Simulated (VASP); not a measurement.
# Sr6YScB6O18 (R-3) in VASP: electric field gradients with r2SCAN

Aim: the electric field gradients of Sr6YScB6O18 with r2SCAN.

All numbers are computed with VASP 6.6.1; they aren't measurements. Logs are shortened: lines on timing, memory, paths and dates and some standing lists are left out, and cuts for length are marked.

**1. The cell of the first run**

It takes space group R-3 (No. 148, trigonal). Conventional cell: a = 12.284 Å, b = 12.284 Å, c = 9.268 Å, α = 90.00°, β = 90.00°, γ = 120.00°. Sr (site symmetry 1) has 14 O at 2.52 to 4.16 Å and 6 B at 2.93 to 3.88 Å and 1 Sc at 3.42 Å and 7 Sr at 3.87 to 4.12 Å and 1 Y at 4.06 Å within 4.2 Å. Within 3.1 Å of Y (site symmetry -3) lie 6 O at 2.28 Å and 6 B at 3.09 Å. Sc (site symmetry -3) has 6 O at 2.09 Å within 2.8 Å. B (site symmetry 1) has 3 O at 1.37 to 1.39 Å within 1.8 Å. Within 1.8 Å of O (site symmetry 1) lie 1 B at 1.37 Å. Within 1.9 Å of O (site symmetry 1) lie 1 B at 1.39 Å. Within 1.9 Å of O (site symmetry 1) lie 1 B at 1.39 Å.

**2. Electric field gradients, r2SCAN**

Input file POSCAR:

```
Sr6YScB6O18
1.0
    6.1420000000      3.5460853534      3.0893333333
   -6.1420000000      3.5460853534      3.0893333333
    0.0000000000     -7.0921707067      3.0893333333
Sr Y Sc B O
6 1 1 6 18
Direct
    0.1593043505      0.2643531064      0.6474294801
    0.6474294801      0.1593043505      0.2643531064
    0.2643531064      0.6474294801      0.1593043505
    0.8406956495      0.7356468936      0.3525705199
    0.3525705199      0.8406956495      0.7356468936
    0.7356468936      0.3525705199      0.8406956495
    0.0000000000      0.0000000000      0.0000000000
    0.5000000000      0.5000000000      0.5000000000
    0.9586056034      0.6209050339      0.7050809631
    0.7050809631      0.9586056034      0.6209050339
    0.6209050339      0.7050809631      0.9586056034
    0.0413943966      0.3790949661      0.2949190369
    0.2949190369      0.0413943966      0.3790949661
    0.3790949661      0.2949190369      0.0413943966
    0.0716220787      0.5468635660      0.8088904315
    0.8088904315      0.0716220787      0.5468635660
    0.5468635660      0.8088904315      0.0716220787
    0.9283779213      0.4531364340      0.1911095685
    0.1911095685      0.9283779213      0.4531364340
    0.4531364340      0.1911095685      0.9283779213
    0.7808997109      0.5019514358      0.5666291365
    0.5666291365      0.7808997109      0.5019514358
    0.5019514358      0.5666291365      0.7808997109
    0.2191002891      0.4980485642      0.4333708635
    0.4333708635      0.2191002891      0.4980485642
    0.4980485642      0.4333708635      0.2191002891
    0.0191338826      0.8144570012      0.7286751500
    0.7286751500      0.0191338826      0.8144570012
    0.8144570012      0.7286751500      0.0191338826
    0.9808661174      0.1855429988      0.2713248500
    0.2713248500      0.9808661174      0.1855429988
    0.1855429988      0.2713248500      0.9808661174
```

Input file INCAR.step1:

```
SYSTEM = Sr6YScB6O18
ALGO = Normal
EDIFF = 1E-4
ENCUT = 520
GGA = PE
ISMEAR = -1
LASPH = .True.
LCHARG = .False.
LREAL = Auto
LUSENCCL = .False.
LWAVE = .True.
NBANDS = 126
NELM = 100
PREC = Accurate
SIGMA = 0.02
```

Input file INCAR.step2:

```
SYSTEM = Sr6YScB6O18
ALGO = Normal
EDIFF = 1E-8
ENCUT = 520
ISIF = 2
ISMEAR = -1
ISTART = 1
LASPH = .True.
LCHARG = .False.
LEFG = .True.
LMIXTAU = .True.
LREAL = Auto
LUSENCCL = .False.
LWAVE = .False.
METAGGA = R2SCAN
NBANDS = 126
NELM = 100
PREC = Accurate
SIGMA = 0.02
```

Input file KPOINTS:

```
k-points
0
Gamma
  3 3 3
  0 0 0
```

Potentials or basis: VASP PAW PBE potentials, release 64 (Sr_sv, Y_sv, Sc_sv, B, O).

Command:

```bash
$ cat potpaw_PBE.64/Sr_sv/POTCAR potpaw_PBE.64/Y_sv/POTCAR potpaw_PBE.64/Sc_sv/POTCAR potpaw_PBE.64/B/POTCAR potpaw_PBE.64/O/POTCAR > POTCAR
$ cp INCAR.step1 INCAR
$ mpirun -np 1 vasp_std > vasp.out
$ cp INCAR.step2 INCAR
$ mpirun -np 1 vasp_std > vasp.out
```

OUTCAR:

```text
SYSTEM = Sr6YScB6O18
   EDIFF = 1E-8
   ENCUT = 520
   ISIF = 2
   ISMEAR = -1
   ISTART = 1
   LASPH = .True.
   LREAL = Auto
   METAGGA = R2SCAN
   NELM = 100
   PREC = Accurate

 ion  position               nearest neighbor table
   1  0.159  0.264  0.647-  32 2.52  16 2.52  15 2.57  30 2.70  25 2.72  19 2.75  23 2.76  24 2.78
                            13 2.93  14 2.99  20 2.99  12 3.07   8 3.42   9 3.49  10 3.61   4 3.87
   2  0.647  0.159  0.264-  30 2.52  17 2.52  16 2.57  31 2.70  26 2.72  20 2.75  21 2.76  25 2.78
                            14 2.93  12 2.99  18 2.99  13 3.07   8 3.42  10 3.49  11 3.61   5 3.87
   3  0.264  0.647  0.159-  31 2.52  15 2.52  17 2.57  32 2.70  24 2.72  18 2.75  22 2.76  26 2.78
                            12 2.93  13 2.99  19 2.99  14 3.07   8 3.42  11 3.49   9 3.61   6 3.87
   4  0.841  0.736  0.353-  29 2.52  19 2.52  18 2.57  27 2.70  22 2.72  16 2.75  26 2.76  21 2.78
                            10 2.93  11 2.99  17 2.99   9 3.07   8 3.42  12 3.49  13 3.61   1 3.87
   5  0.353  0.841  0.736-  27 2.52  20 2.52  19 2.57  28 2.70  23 2.72  17 2.75  24 2.76  22 2.78
                            11 2.93   9 2.99  15 2.99  10 3.07   8 3.42  13 3.49  14 3.61   2 3.87
   6  0.736  0.353  0.841-  28 2.52  18 2.52  20 2.57  29 2.70  21 2.72  15 2.75  25 2.76  23 2.78
                             9 2.93  10 2.99  16 2.99  11 3.07   8 3.42  14 3.49  12 3.61   3 3.87
   7  0.000  0.000  0.000-  27 2.28  30 2.28  28 2.28  31 2.28  29 2.28  32 2.28  10 3.09  13 3.09
                            12 3.09   9 3.09  11 3.09  14 3.09   3 4.06   6 4.06   5 4.06   2 4.06
   8  0.500  0.500  0.500-  23 2.09  26 2.09  24 2.09  21 2.09  25 2.09  22 2.09   3 3.42   6 3.42
                             5 3.42   2 3.42   1 3.42   4 3.42
   9  0.959  0.621  0.705-  15 1.37  27 1.39  21 1.39   6 2.93   5 2.99   4 3.07   7 3.09   1 3.49
                             3 3.61
  10  0.705  0.959  0.621-  16 1.37  28 1.39  22 1.39   4 2.93   6 2.99   5 3.07   7 3.09   2 3.49
                             1 3.61
  11  0.621  0.705  0.959-  17 1.37  29 1.39  23 1.39   5 2.93   4 2.99   6 3.07   7 3.09   3 3.49
                             2 3.61
  12  0.041  0.379  0.295-  18 1.37  30 1.39  24 1.39   3 2.93   2 2.99   1 3.07   7 3.09   4 3.49
                             6 3.61
  13  0.295  0.041  0.379-  19 1.37  31 1.39  25 1.39   1 2.93   3 2.99   2 3.07   7 3.09   5 3.49
                             4 3.61
  14  0.379  0.295  0.041-  20 1.37  32 1.39  26 1.39   2 2.93   1 2.99   3 3.07   7 3.09   6 3.49
                             5 3.61
  15  0.072  0.547  0.809-   9 1.37   3 2.52   1 2.57   6 2.75   5 2.99
  16  0.809  0.072  0.547-  10 1.37   1 2.52   2 2.57   4 2.75   6 2.99
  17  0.547  0.809  0.072-  11 1.37   2 2.52   3 2.57   5 2.75   4 2.99
  18  0.928  0.453  0.191-  12 1.37   6 2.52   4 2.57   3 2.75   2 2.99
  19  0.191  0.928  0.453-  13 1.37   4 2.52   5 2.57   1 2.75   3 2.99
  20  0.453  0.191  0.928-  14 1.37   5 2.52   6 2.57   2 2.75   1 2.99
  21  0.781  0.502  0.567-   9 1.39   8 2.09   6 2.72   2 2.76   4 2.78
  22  0.567  0.781  0.502-  10 1.39   8 2.09   4 2.72   3 2.76   5 2.78
  23  0.502  0.567  0.781-  11 1.39   8 2.09   5 2.72   1 2.76   6 2.78
  24  0.219  0.498  0.433-  12 1.39   8 2.09   3 2.72   5 2.76   1 2.78
  25  0.433  0.219  0.498-  13 1.39   8 2.09   1 2.72   6 2.76   2 2.78
  26  0.498  0.433  0.219-  14 1.39   8 2.09   2 2.72   4 2.76   3 2.78
  27  0.019  0.814  0.729-   9 1.39   7 2.28   5 2.52   4 2.70
  28  0.729  0.019  0.814-  10 1.39   7 2.28   6 2.52   5 2.70
  29  0.814  0.729  0.019-  11 1.39   7 2.28   4 2.52   6 2.70
  30  0.981  0.186  0.271-  12 1.39   7 2.28   2 2.52   1 2.70
  31  0.271  0.981  0.186-  13 1.39   7 2.28   3 2.52   2 2.70
  32  0.186  0.271  0.981-  14 1.39   7 2.28   1 2.52   3 2.70

  LATTYP: Found a trigonal (rhomboedric) cell.
 ALAT       =     7.7358170724
 COS(alpha) =    -0.2607739790

  Lattice vectors:

 A1 = (   6.1420000000,   3.5460853534,   3.0893333333)
 A2 = (  -6.1420000000,   3.5460853534,   3.0893333333)
 A3 = (   0.0000000000,  -7.0921707067,   3.0893333333)

Analysis of symmetry for initial positions (statically):
=====================================================================
 Subroutine PRICEL returns:
 Original cell was already a primitive cell.

 Routine SETGRP: Setting up the symmetry group for a
 trigonal (rhombohedral) supercell.

 Subroutine GETGRP returns: Found  6 space group operations
 (whereof  6 operations were pure point group operations)
 out of a pool of 12 trial point group operations.

The static configuration has the point symmetry S_6 .

Analysis of symmetry for dynamics (positions and initial velocities):
=====================================================================
 Subroutine PRICEL returns:
 Original cell was already a primitive cell.

 Routine SETGRP: Setting up the symmetry group for a
 trigonal (rhombohedral) supercell.

 Subroutine GETGRP returns: Found  6 space group operations
[... 157 lines left out ...]
   EMIN   =  10.00;   EMAX   =-10.00  energy-range for DOS
   EFERMI =   0.00;   METHOD = LEGACY
   ISMEAR =    -1;   SIGMA  =   0.02  broadening in eV -4-tet -1-fermi 0-gaus
   EFERMI_NEDOS =   21; number of points for ismear=-14 and -15
   IALGO  =     38    algorithm
   IMIX   =      4    mixing-type and parameters
     AMIX     =   0.40;   BMIX     =  1.00
     AMIX_MAG =   1.60;   BMIX_MAG =  1.00
  volume/ion in A,a.u.               =      12.62        85.14
  Fermi-wavevector in a.u.,A,eV,Ry     =   1.312414  2.480103 23.435099  1.722431
  Thomas-Fermi vector in A             =   2.442808
   LORBIT       =      0    0 simple, 1 ext, 2 COOP (PROOUT), +10 PAW based schemes
   METAGGA = R2SCAN    functional components
   LHFCALC =     F    Hartree Fock is set to
   AEXX    =    0.0000 exact exchange contribution
   IVDW    =     0    specifies the selected vdW correction
   LEPSILON=     F    determine dielectric tensor
   LRPA    =     F    only Hartree local field effects (RPA)
 non-spin polarized calculation
  energy-cutoff  :      520.00
  volume of cell :      403.72
 maximum number of plane-waves:     10931
 NGX is ok and might be reduce to    60
   NGX = 29   NGY = 29   NGZ = 29

 number of electron     207.9999982 magnetization

 Free energy of the ion-electron system (eV)
  ---------------------------------------------------
  ext. energy  EPLUGINS =         0.00000000
  ---------------------------------------------------
  free energy    TOTEN  =      -376.18946293 eV

  energy without entropy =     -376.18946293  energy(sigma->0) =     -376.18946293

 E-fermi :   1.8972     XC(G=0): -10.7498

 val. band max:        1.2536116834   @ k =  -0.3333   0.3333   0.3333
 cond. band min:       6.4908463121   @ k =   0.0000   0.0000   0.0000
 fundamental gap:      5.2372346288
 Fermi energy:         1.8971641878

 k-point     1 :       0.0000    0.0000    0.0000
  band No.  band energies     occupation
      1     -48.0240      2.00000
      2     -39.9825      2.00000
      3     -32.1202      2.00000
      4     -32.0895      2.00000
      5     -32.0895      2.00000
      6     -32.0889      2.00000
[... 703 lines left out ...]
    115       8.4161      0.00000
    116       8.6876      0.00000
 [bands above 116 left out]

------------------------ aborting loop because EDIFF is reached ----------------------------------------

  FORCE on cell =-STRESS in cart. coord.  units (eV):
  Direction    XX          YY          ZZ          XY          YZ          ZX
  --------------------------------------------------------------------------------------
  -------------------------------------------------------------------------------------
  Total       -1.0556962     -1.0556962     -0.9561548     -0.0000795     -0.0000000      0.0000000
  in kB       -4.1896190     -4.1896190     -3.7945806     -0.0003154     -0.0000000      0.0000000
  external PRESSURE =      -4.0579395 kB  Pullay stress =       0.0000000 kB

 VOLUME and BASIS-vectors are now :
 -----------------------------------------------------------------------------
  energy-cutoff  :      520.00
  volume of cell :      403.72
      direct lattice vectors                 reciprocal lattice vectors
     6.142000000  3.546085353  3.089333333     0.081406708  0.047000185  0.107898144
    -6.142000000  3.546085353  3.089333333    -0.081406708  0.047000185  0.107898144
     0.000000000 -7.092170707  3.089333333     0.000000000 -0.094000369  0.107898144

 POSITION                                       TOTAL-FORCE (eV/Angst)
 -----------------------------------------------------------------------------------
     -0.64521     -3.08935      3.30894         0.019360      0.026264      0.004369
      2.99806      0.98591      3.30894        -0.032426      0.003634      0.004369
     -2.35286      2.10345      3.30894         0.013065     -0.029899      0.004369
      0.64521      3.08935      5.95906        -0.019360     -0.026264     -0.004369
     -2.99806     -0.98591      5.95906         0.032426     -0.003634     -0.004369
      2.35286     -2.10345      5.95906        -0.013065      0.029899     -0.004369
[... 24 lines left out ...]
     -4.35800      3.12447      4.44164        -0.101695     -0.127976      0.128723
     -0.52687     -5.33638      4.44164         0.161678     -0.024083      0.128723
 -----------------------------------------------------------------------------------
    total drift:                                0.000000     -0.000000      0.000000

  FREE ENERGIE OF THE ION-ELECTRON SYSTEM (eV)
  ---------------------------------------------------
  free  energy   TOTEN  =      -376.1894629269 eV

  energy  without entropy=     -376.1894629269  energy(sigma->0) =     -376.18946293

 Electric field gradients (V/A^2)
---------------------------------------------------------------------
 ion       V_xx      V_yy      V_zz      V_xy      V_xz      V_yz
---------------------------------------------------------------------
   1      15.316   -16.667     1.351   -37.768     5.469     9.645
   2     -41.380    40.029     1.351     5.035   -11.087    -0.086
   3      24.037   -25.388     1.351    32.733     5.618    -9.559
   4      15.316   -16.667     1.351   -37.768     5.469     9.645
   5     -41.380    40.029     1.351     5.035   -11.087    -0.086
   6      24.037   -25.388     1.351    32.733     5.618    -9.559
[... 24 lines left out ...]
  31       4.364     5.908   -10.272     7.687     7.413   -51.789
  32      12.179    -1.907   -10.272    -3.175    41.144    32.314
---------------------------------------------------------------------

 Electric field gradients after diagonalization (V/A^2)
 (convention: |V_zz| > |V_xx| > |V_yy|)
----------------------------------------------------------------------
 ion       V_xx      V_yy      V_zz     asymmetry (V_yy - V_xx)/ V_zz
----------------------------------------------------------------------
   1      40.355     4.012   -44.366       0.819
   2      40.355     4.012   -44.366       0.819
   3      40.355     4.012   -44.366       0.819
   4      40.355     4.012   -44.366       0.819
   5      40.355     4.012   -44.366       0.819
   6      40.355     4.012   -44.366       0.819
[... 24 lines left out ...]
  31      50.258     6.199   -56.457       0.780
  32      50.258     6.199   -56.457       0.780
----------------------------------------------------------------------

           NMR quadrupolar parameters

 Cq : quadrupolar parameter    Cq=e*Q*V_zz/h
 eta: asymmetry parameters     (V_yy - V_xx)/ V_zz
 Q  : nuclear electric quadrupole moment in mb (millibarn)
----------------------------------------------------------------------
 ion       Cq(MHz)       eta       Q (mb)
----------------------------------------------------------------------
   1      -0.107       0.819       1.000
   2      -0.107       0.819       1.000
   3      -0.107       0.819       1.000
   4      -0.107       0.819       1.000
   5      -0.107       0.819       1.000
   6      -0.107       0.819       1.000
[... 24 lines left out ...]
  31      -0.137       0.780       1.000
  32      -0.137       0.780       1.000
----------------------------------------------------------------------
```

Wall time 2.6 min (1 × NVIDIA H100 80GB with 1 thread of Intel Xeon Platinum 8481C at 2.70GHz (Sapphire Rapids), shared host); peak memory 1.6 GiB.

Results:

```yaml
Free_energy: -376.1895 eV
Pressure: -0.4 GPa
Largest_force: 0.288 eV/Å
Band_gap_on_the_k_mesh: 5.24 eV (least direct gap 5.28 eV)
Largest_electric_field_gradient_by_atom: Sr -44.4; Y -20.5; Sc +20.9; B +34.7; O -61.5, -56.2, -56.5 (each value once) V/Å²
```

Forces in eV/Å, atoms in the order of the input:
```
Sr   0.019  0.026  0.004
Sr  -0.032  0.004  0.004
Sr   0.013 -0.030  0.004
Sr  -0.019 -0.026 -0.004
Sr   0.032 -0.004 -0.004
Sr  -0.013  0.030 -0.004
Y    0.000  0.000  0.000
Sc   0.000  0.000  0.000
B    0.051  0.017 -0.001
B   -0.040  0.036 -0.001
B   -0.011 -0.053 -0.001
B   -0.051 -0.017  0.001
B    0.040 -0.036  0.001
B    0.011  0.053  0.001
O   -0.246  0.131 -0.074
O    0.010 -0.278 -0.074
O    0.236  0.148 -0.074
O    0.246 -0.131  0.074
O   -0.010  0.278  0.074
O   -0.236 -0.148  0.074
O    0.044  0.008  0.207
O   -0.029  0.034  0.207
O   -0.015 -0.042  0.207
O   -0.044 -0.008 -0.207
O    0.029 -0.034 -0.207
O    0.015  0.042 -0.207
O    0.060 -0.152 -0.129
O    0.102  0.128 -0.129
O   -0.162  0.024 -0.129
O   -0.060  0.152  0.129
O   -0.102 -0.128  0.129
O    0.162 -0.024  0.129
```

Electric field gradients, principal values (V/Å²):
```tsv
atom	least	middle	greatest (by size)
1 Sr	4.012	40.355	-44.366
2 Sr	4.012	40.355	-44.366
3 Sr	4.012	40.355	-44.366
4 Sr	4.012	40.355	-44.366
5 Sr	4.012	40.355	-44.366
6 Sr	4.012	40.355	-44.366
7 Y	10.261	10.261	-20.522
8 Sc	-10.448	-10.448	20.897
9 B	-14.172	-20.551	34.723
10 B	-14.172	-20.551	34.723
11 B	-14.172	-20.551	34.723
12 B	-14.172	-20.551	34.723
13 B	-14.172	-20.551	34.723
14 B	-14.172	-20.551	34.723
15 O	19.311	42.198	-61.509
16 O	19.311	42.198	-61.509
17 O	19.311	42.198	-61.509
18 O	19.311	42.198	-61.509
19 O	19.311	42.198	-61.509
20 O	19.311	42.198	-61.509
21 O	8.936	47.271	-56.207
22 O	8.936	47.271	-56.207
23 O	8.936	47.271	-56.207
24 O	8.936	47.271	-56.207
25 O	8.936	47.271	-56.207
26 O	8.936	47.271	-56.207
27 O	6.199	50.258	-56.457
28 O	6.199	50.258	-56.457
29 O	6.199	50.258	-56.457
30 O	6.199	50.258	-56.457
31 O	6.199	50.258	-56.457
32 O	6.199	50.258	-56.457
```

Caveat: without QUAD_EFG the Cq values of the log hold for a quadrupole moment of 1 mb, not for the nuclei; the PAW data sets were made with another functional, which shifts forces and pressure a little. A k mesh can miss the band edges.
